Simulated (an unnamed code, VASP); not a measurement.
# BPO4: VASP beside the unnamed code

Aim: how closely do two programs agree when they are given the same cell, functional and k mesh? Of the first pair: The cell is taken from a series of runs on this material, whose earlier steps may have relaxed, scaled, displaced or heated it; both programs get it as it stands.

Program: the unnamed code. Level of theory: plane waves, with VASP 6.6.1 beside it; PBEsol with D3(BJ) and BLYP. Results are calculated unless marked as measured.

### Step 1. Set-up

It takes space group P3_121 (No. 152, trigonal). Conventional cell: a = 4.460 Å, b = 4.460 Å, c = 9.900 Å, α = 90.00°, β = 90.00°, γ = 120.00°. B has 4 O at 1.45 to 1.47 Å nearest. Nearest to P lie 4 O at 1.51 to 1.53 Å. O has 1 B at 1.47 Å and 1 P at 1.51 Å nearest. O has 1 B at 1.45 Å and 1 P at 1.53 Å nearest. Farther neighbours and most contacts between anions are not listed.

### Step 2. The unnamed code: relaxation of cell and atoms, PBEsol with D3(BJ)

The unnamed code runs on its default PAW (the set named soft_2) files.

The relaxed volume is the usual yardstick between codes: in a stiff, nearly cubic crystal its relative difference is about their pressure difference at one cell divided by the bulk modulus.

input.yaml

```yaml
crystal:
  lattice:
    - [4.4605, 0.0, 0.0]
    - [-2.23025, 3.8629063136, 0.0]
    - [0.0, 0.0, 9.9]
  atoms:
    - { symbol: B, position: [0.4638, 0.0, 0.3333333333] }
    - { symbol: B, position: [0.0, 0.4638, 0.6666666667] }
    - { symbol: B, position: [0.5362, 0.5362, 0.0] }
    - { symbol: P, position: [0.4639, 0.0, 0.8333333333] }
    - { symbol: P, position: [0.0, 0.4639, 0.1666666667] }
    - { symbol: P, position: [0.5361, 0.5361, 0.5] }
    - { symbol: O, position: [0.4052, 0.282, 0.88939] }
    - { symbol: O, position: [0.718, 0.1232, 0.2227233333] }
    - { symbol: O, position: [0.8768, 0.5948, 0.5560566667] }
    - { symbol: O, position: [0.282, 0.4052, 0.11061] }
    - { symbol: O, position: [0.1232, 0.718, 0.7772766667] }
    - { symbol: O, position: [0.5948, 0.8768, 0.4439433333] }
    - { symbol: O, position: [0.4069, 0.2715, 0.3849] }
    - { symbol: O, position: [0.7285, 0.1354, 0.7182333333] }
    - { symbol: O, position: [0.8646, 0.5931, 0.0515666667] }
    - { symbol: O, position: [0.2715, 0.4069, 0.6151] }
    - { symbol: O, position: [0.1354, 0.7285, 0.2817666667] }
    - { symbol: O, position: [0.5931, 0.8646, 0.9484333333] }
kpoints:
  mp_grid: { grid: [6, 6, 2] }
hamiltonian:
  xc: pbesol
  dispersion: d3bj
scf:
  occupations: { method: gaussian, width: 0.02 }
output:
  forces: true
  stress: true
  eigenvalues: true
  write_density: true
  write_potential: true
  elf: true
  volumetric_format: npy
relax:
  adjacent_minimum: "off"
  f_tol: 0.005
  max_steps: 60
  cell: { stress_tol: 0.03 }
```

On the command line:

```bash
dft run input.yaml --threads 4 --pin off --max-ram 16384MiB --backend cpu --events-out ev --progress --plain --runs-dir out
```

Numbers of over 12 decimals in the logs are rounded to 6 here.

The program printed:

```text
Engine: dft, aarch64-unknown-linux-gnu
Pseudopotentials: kind: paw
Pseudopotential: B, paw, valence charge 3, recommended cutoff 420 eV (normal), B.paw
Pseudopotential: P, paw, valence charge 5, recommended cutoff 420 eV (normal), P.paw
Pseudopotential: O, paw, valence charge 6, recommended cutoff 420 eV (normal), O.paw
Functional definition: PBEsol
  exchange = pbesol_x
  correlation = pbesol_c
Crystal: 18 atoms, lattice volume = 170.582 Å³
Basis set: ecut = 420 eV, 3351 PW (Γ), exchange–correlation on 60×60×144 points (8 copies of the dense FFT grid, shifted against one another)
Bands: 66, of which v1, the nominal top of the filled ones, is band 48 counted from 1 (47 counted from 0)
Symmetry: 6 space group operations
Space group: P3121 (ITA 152), of the structure as read, at distance tolerance 5.5e-5 Å
k-points: 14 of 72 (time reversal used)
Non-local potential: B, projectors of the file, l = 0: 2, l = 1: 2, l = 2: 1
Non-local potential: P, projectors of the file, l = 0: 2, l = 1: 2, l = 2: 2
Non-local potential: O, projectors of the file, l = 0: 2, l = 1: 2, l = 2: 1
PAW form: soft (Blöchl's): semilocal exchange-correlation on the pseudo side does not see the compensation charge
PAW frozen core: B, regenerated for the run's functional, and the local potential with it (the file was generated under x = pbe(κ = 0.804, μ = 0.219515), c = pbe(β = 0.066725))
PAW frozen core: P, regenerated for the run's functional, and the local potential with it (the file was generated under x = pbe(κ = 0.804, μ = 0.219515), c = pbe(β = 0.066725))
PAW frozen core: O, regenerated for the run's functional, and the local potential with it (the file was generated under x = pbe(κ = 0.804, μ = 0.219515), c = pbe(β = 0.066725))
PAW one-centre angular grid: B, 110 points (default); XC on 64 Gauss nodes
PAW one-centre angular grid: P, 110 points (default); XC on 64 Gauss nodes
PAW one-centre angular grid: O, 110 points (default); XC on 64 Gauss nodes
Initial density: superposition of atomic densities (neutral atoms: chi_scale 0, normalization atom), corrected by the library's trained network
Initial wavefunctions: pseudopotential atomic-orbital guess
Functional: x = pbesol(κ = 0.804, μ = 0.123457), c = pbesol(β = 0.046)
SCF iter   1: F=—  HF=-9421.762659 eV  |F-HF|=—  |Δ(HF+E_count)|=         —  Δρ=1.18e-2  dr2=1.68e-1  ethr=1.77e-3  ⟨swp⟩=8.8  Hψ=5022  notcnv=0  defer=40
preconditioner: auto → Resta (q_TF=auto, 2.479 Å⁻¹)  ε∞=3.3  [insulator: Δε(μ)=7.245 eV  Ē_g=18.256 eV  σ=0.020 eV  W_gap=1.00  n_scr=36 (ndim 8)  ℏωp=27.9 eV  f_vac=0.043  D(μ)=0.00/eV (n_scr^D=0)  ε∞_Penn≈3.3]
SCF iter   2: F=—  HF=-9421.715144 eV  |F-HF|=—  |Δ(HF+E_count)|=   4.75e-2  Δρ=1.85e-3  dr2=3.09e-3  ethr=1.75e-4  ⟨swp⟩=2.7  Hψ=1723  notcnv=0  defer=158
SCF iter   3: F=—  HF=-9421.715728 eV  |F-HF|=—  |Δ(HF+E_count)|=   5.83e-4  Δρ=9.58e-4  dr2=9.64e-4  ethr=3.22e-6  ⟨swp⟩=3.0  Hψ=1530  notcnv=0  defer=158
SCF iter   4: F=—  HF=-9421.716021 eV  |F-HF|=—  |Δ(HF+E_count)|=   2.94e-4  Δρ=1.36e-4  dr2=1.99e-5  ethr=1.00e-6  ⟨swp⟩=2.8  Hψ=1544  notcnv=0  defer=158
SCF iter   5: F=—  HF=-9421.716052 eV  |F-HF|=—  |Δ(HF+E_count)|=   3.11e-5  Δρ=4.22e-5  dr2=2.50e-6  ethr=2.07e-8  ⟨swp⟩=2.0  Hψ=1294  notcnv=0  defer=158
SCF iter   6: F=—  HF=-9421.716054 eV  |F-HF|=—  |Δ(HF+E_count)|=   1.74e-6  Δρ=2.67e-5  dr2=8.77e-7  ethr=2.60e-9  ⟨swp⟩=2.3  Hψ=1429  notcnv=0  defer=158
SCF iter   7: F=-9421.716054 eV  HF=-9421.716054 eV  |F-HF|=4.69e-8  |Δ(HF+E_count)|=   5.21e-8  Δρ=5.55e-6  dr2=3.71e-8  ethr=1.04e-10  ⟨swp⟩=22.4  Hψ=9007  notcnv=0
SCF 1 converged in 7 iterations: F = -9421.716054 eV  dr2 = 3.71e-8
  greatest PAW one-centre occupation: 0.863 electrons in one spin orbital (limit 2), on the O atom at site 11 (counted from 0), in its partial waves of l = 0
relax step   1: F+E_penalty+E_count = -9421.71605410 eV  Δ(F+E_penalty+E_count) = +0.000e0 eV  max|allowed force component| = 8.217e-1 eV/Å  Δτ_max = 0.0000 Å  P = +3.590 GPa  Ω = 170.582 Å³  (7 SCF iters, dr2 threshold 1.00e-7 eV, accepted)
Crystal: 18 atoms, lattice volume = 171.259 Å³
Basis set: ecut = 420 eV, 3363 PW (Γ), exchange–correlation on 60×60×144 points (8 copies of the dense FFT grid, shifted against one another)
Initial density: handed on by an earlier stage of this run
Initial wavefunctions: those handed on with the density
iter 1 solved again at ethr=6.30e-6 eV; its pass at ethr=3.10e-3 eV (dr2=6.05e-3 eV) is discarded
SCF iter   1: F=—  HF=-9421.752302 eV  |F-HF|=—  |Δ(HF+E_count)|=         —  Δρ=2.19e-3  dr2=6.17e-3  ethr=6.30e-6  ⟨swp⟩=4.7  Hψ=3453  notcnv=0
preconditioner: auto → Resta (q_TF=auto, 2.477 Å⁻¹)  ε∞=3.3  [insulator: Δε(μ)=7.261 eV  Ē_g=18.240 eV  σ=0.020 eV  W_gap=1.00  n_scr=36 (ndim 8)  ℏωp=27.8 eV  f_vac=0.039  D(μ)=0.00/eV (n_scr^D=0)  ε∞_Penn≈3.3]
[...]
Initial wavefunctions: pseudopotential atomic-orbital guess (no wavefunctions were taken with the density)
iter 1 solved again at ethr=9.08e-7 eV; its pass at ethr=3.10e-3 eV (dr2=8.71e-4 eV) is discarded
SCF iter   1: F=—  HF=-9421.782193 eV  |F-HF|=—  |Δ(HF+E_count)|=         —  Δρ=7.55e-5  dr2=2.81e-7  ethr=9.08e-7  ⟨swp⟩=5.9  Hψ=8015  notcnv=0
eigensolver tolerance schedule: the retry pair's looser diagonalisation over-reported the residual by 3095.09 of it (diagonalisation noise at 9.69 of the residual, at the tolerance the schedule requests for it); recorded, not acted on — ethr = c·dr2/N_el stays at c = 1.0e-1
SCF iter   2: F=—  HF=-9421.782284 eV  |F-HF|=—  |Δ(HF+E_count)|=   9.06e-5  Δρ=3.82e-5  dr2=7.38e-8  ethr=2.93e-10  ⟨swp⟩=3.8  Hψ=2023  notcnv=0
SCF iter   3: F=—  HF=-9421.782309 eV  |F-HF|=—  |Δ(HF+E_count)|=   2.47e-5  Δρ=2.69e-6  dr2=6.85e-9  ethr=7.68e-11  ⟨swp⟩=2.0  Hψ=1450  notcnv=0
SCF iter   4: F=—  HF=-9421.782309 eV  |F-HF|=—  |Δ(HF+E_count)|=   9.51e-9  Δρ=5.57e-7  dr2=2.33e-10  ethr=7.14e-12  ⟨swp⟩=2.0  Hψ=1493  notcnv=0
SCF iter   5: F=-9421.782309 eV  HF=-9421.782309 eV  |F-HF|=4.91e-11  |Δ(HF+E_count)|=  7.82e-11  Δρ=2.52e-7  dr2=5.15e-11  ethr=1.00e-12  ⟨swp⟩=10.1  Hψ=5007  notcnv=0
SCF 8 converged in 5 iterations: F = -9421.782309 eV  dr2 = 5.15e-11
relax step   8: F+E_penalty+E_count = -9421.78230862 eV  Δ(F+E_penalty+E_count) = +1.339e-4 eV  max|allowed force component| = 7.453e-4 eV/Å  Δτ_max = 0.0000 Å  P = +0.002 GPa  Ω = 170.572 Å³  stress off target by 2.94e-2 GPa  SCF on the basis re-selected at this cell (its energy is not comparable with the rows above)  (5 SCF iters)
basis re-selected at this cell: Δ(F+E_penalty+E_count) = +1.339e-4 eV, ΔP = +0.005 GPa vs the last step (what re-selecting the basis moved, of the pressure what is left beyond the Pulay correction that the steps carried, after the strain that the cell walked since its last selection, with what the two solves' SCF thresholds leave and, on support functions, any second-order correction that the steps lacked; it is no m [...]
SCF converged after 5 iterations
Free energy (F): -9421.782309 eV
Harris-Foulkes:  -9421.782309 eV  (|F-HF|=4.91e-11)
Internal energy: -9421.782309 eV  (E = F + TS)
E sigma→0 (E₀):  -9421.782309 eV
Fermi energy:    8.122063 eV
--- Per-component energies (eV) ---
  E_band       = -311.531244
  E_kinetic    = 2516.271181
  E_local      = -5214.917780  (includes V_loc(G=0)·N_el)
  E_nonlocal   = 707.378186
  E_hartree    = 1788.708402
  E_xc         = -1157.683109
  E_vxc        = -1424.202206  (∫ρ·V_xc dr)
  E_paw        = -3728.489169  (= ΣΔE_a)
  E_vpaw       = -473.508384  (= ΣTr[D̂ρ^β])
  E_aug_tail   = 0.030735  (compensation charges beyond the density's cutoff)
  E_ewald      = -4331.804765
  E_disp       = -1.881864  (pairwise vdW)
  E_core_change = 0.605876  (= ΣΔE_core)
  E_smearing   = -0.000000  (= −TS)
  E_closure    = -0.000000  (closes the sum)
  Σ components = -9421.782309   (vs F -9421.782309, Δ=0.00e0)
--- Forces (eV/Å), atoms counted from 1 ---
  atom   1  B     -0.00040135     0.00000000     0.00000000
  atom   2  B      0.00020067    -0.00034758    -0.00000000
  atom   3  B      0.00020067     0.00034758    -0.00000000
  atom   4  P     -0.00074530    -0.00000000     0.00000000
  atom   5  P      0.00037265    -0.00064545    -0.00000000
  atom   6  P      0.00037265     0.00064545    -0.00000000
  atom   7  O     -0.00001372     0.00054835     0.00017811
  atom   8  O     -0.00046802    -0.00028606     0.00017811
  atom   9  O      0.00048174    -0.00026229     0.00017811
  atom  10  O      0.00048174     0.00026229    -0.00017811
  atom  11  O     -0.00001372    -0.00054835    -0.00017811
  atom  12  O     -0.00046802     0.00028606    -0.00017811
  atom  13  O      0.00051181    -0.00038181     0.00025119
  atom  14  O      0.00007475     0.00063415     0.00025119
  atom  15  O     -0.00058656    -0.00025234     0.00025119
  atom  16  O     -0.00058656     0.00025234    -0.00025119
  atom  17  O      0.00051181     0.00038181    -0.00025119
  atom  18  O      0.00007475    -0.00063415    -0.00025119
  max |Σ_I F_I| component: 2.60e-16 eV/Å
--- Stress (GPa, compression-positive) ---
       -0.012169      -0.000000       0.000000
       -0.000000      -0.012169       0.000000
        0.000000       0.000000       0.029400
  P = ⅓ Tr σ = 0.0017 GPa (0.017 kbar)
--- Band table (eV; the first three rows and the last of 14) ---
  k-point 0: bands = [... 44 lower, 3.9651, 4.1756, 4.1756, 4.4063, 11.7159, 12.4476, 12.8839, 12.8839, ... 14 higher]
  k-point 1: bands = [... 44 lower, 4.2789, 4.2789, 4.3008, 4.3095, 12.3084, 12.3084, 12.6229, 12.9005, ... 14 higher]
  k-point 2: bands = [... 44 lower, 3.8941, 4.2050, 4.2586, 4.3657, 12.1585, 12.6302, 12.9460, 12.9798, ... 14 higher]
  k-point 13: bands = [... 44 lower, 3.9678, 3.9678, 4.2658, 4.2658, 13.2985, 13.2985, 13.5764, 13.6934, ... 14 higher]
--- Relaxed structure (7 steps of the walk, 7 accepted, 1 SCFs on fresh bases) ---
  F+E_penalty+E_count = -9421.78230862 eV   max|allowed force component| = 7.453e-4 eV/Å   (the final SCF, on the basis selected at the relaxed cell)
  cell:  # Å, volume = 170.5721 Å³
    - [4.455925, 0, 5.55275695512137e-19]
    - [-2.227963, 3.858945, -2.77637847756069e-19]
    - [1.2324244783222204e-18, 0, 9.919767]
  atoms:
    - { symbol: B, position: [0.464093, 0, 0.333333] }
    - { symbol: B, position: [-1.8438736125125888e-19, 0.464093, 0.666667] }
    - { symbol: B, position: [0.535907, 0.535907, 0] }
    - { symbol: P, position: [0.463277, 0, 0.833333] }
    - { symbol: P, position: [-2.780167245594173e-17, 0.463277, 0.166667] }
    - { symbol: P, position: [0.536723, 0.536723, 0.5] }
    - { symbol: O, position: [0.402742, 0.286047, 0.888926] }
    - { symbol: O, position: [0.713953, 0.116694, 0.222259] }
    - { symbol: O, position: [0.883306, 0.597258, 0.555592] }
    - { symbol: O, position: [0.286047, 0.402742, 0.111074] }
    - { symbol: O, position: [0.116694, 0.713953, 0.777741] }
    - { symbol: O, position: [0.597258, 0.883306, 0.444408] }
    - { symbol: O, position: [0.404671, 0.273955, 0.383465] }
    - { symbol: O, position: [0.726045, 0.130716, 0.716799] }
    - { symbol: O, position: [0.869284, 0.595329, 0.050132] }
    - { symbol: O, position: [0.273955, 0.404671, 0.616535] }
    - { symbol: O, position: [0.130716, 0.726045, 0.283201] }
    - { symbol: O, position: [0.595329, 0.869284, 0.949868] }
```

Run time: 46 s. Hardware: 4 threads of Arm Neoverse V1, shared host; peak memory 0.59 GiB.

Reading the cycles: dr2 is the Hartree energy of the density residual (eV), the measure of convergence; HF is the Harris–Foulkes estimate of the energy, which meets the free energy F at convergence.

(Continued in part 2 of 3.)

[Lines on the potential files, build, host, timing and source positions are cut from VASP's logs without a mark.]

[Logs are printed without paths, hosts, clocks, repeated set-up lines and the standing remarks that a program may print on its own settings, such as how far it seeks lower states.]

[Hosts, paths, dates, database ids (printed as entryN), source tags and the programs' standing remarks are cut or masked in the printed files.]

[VASP runs that did not converge can be left out without a line of their own.]
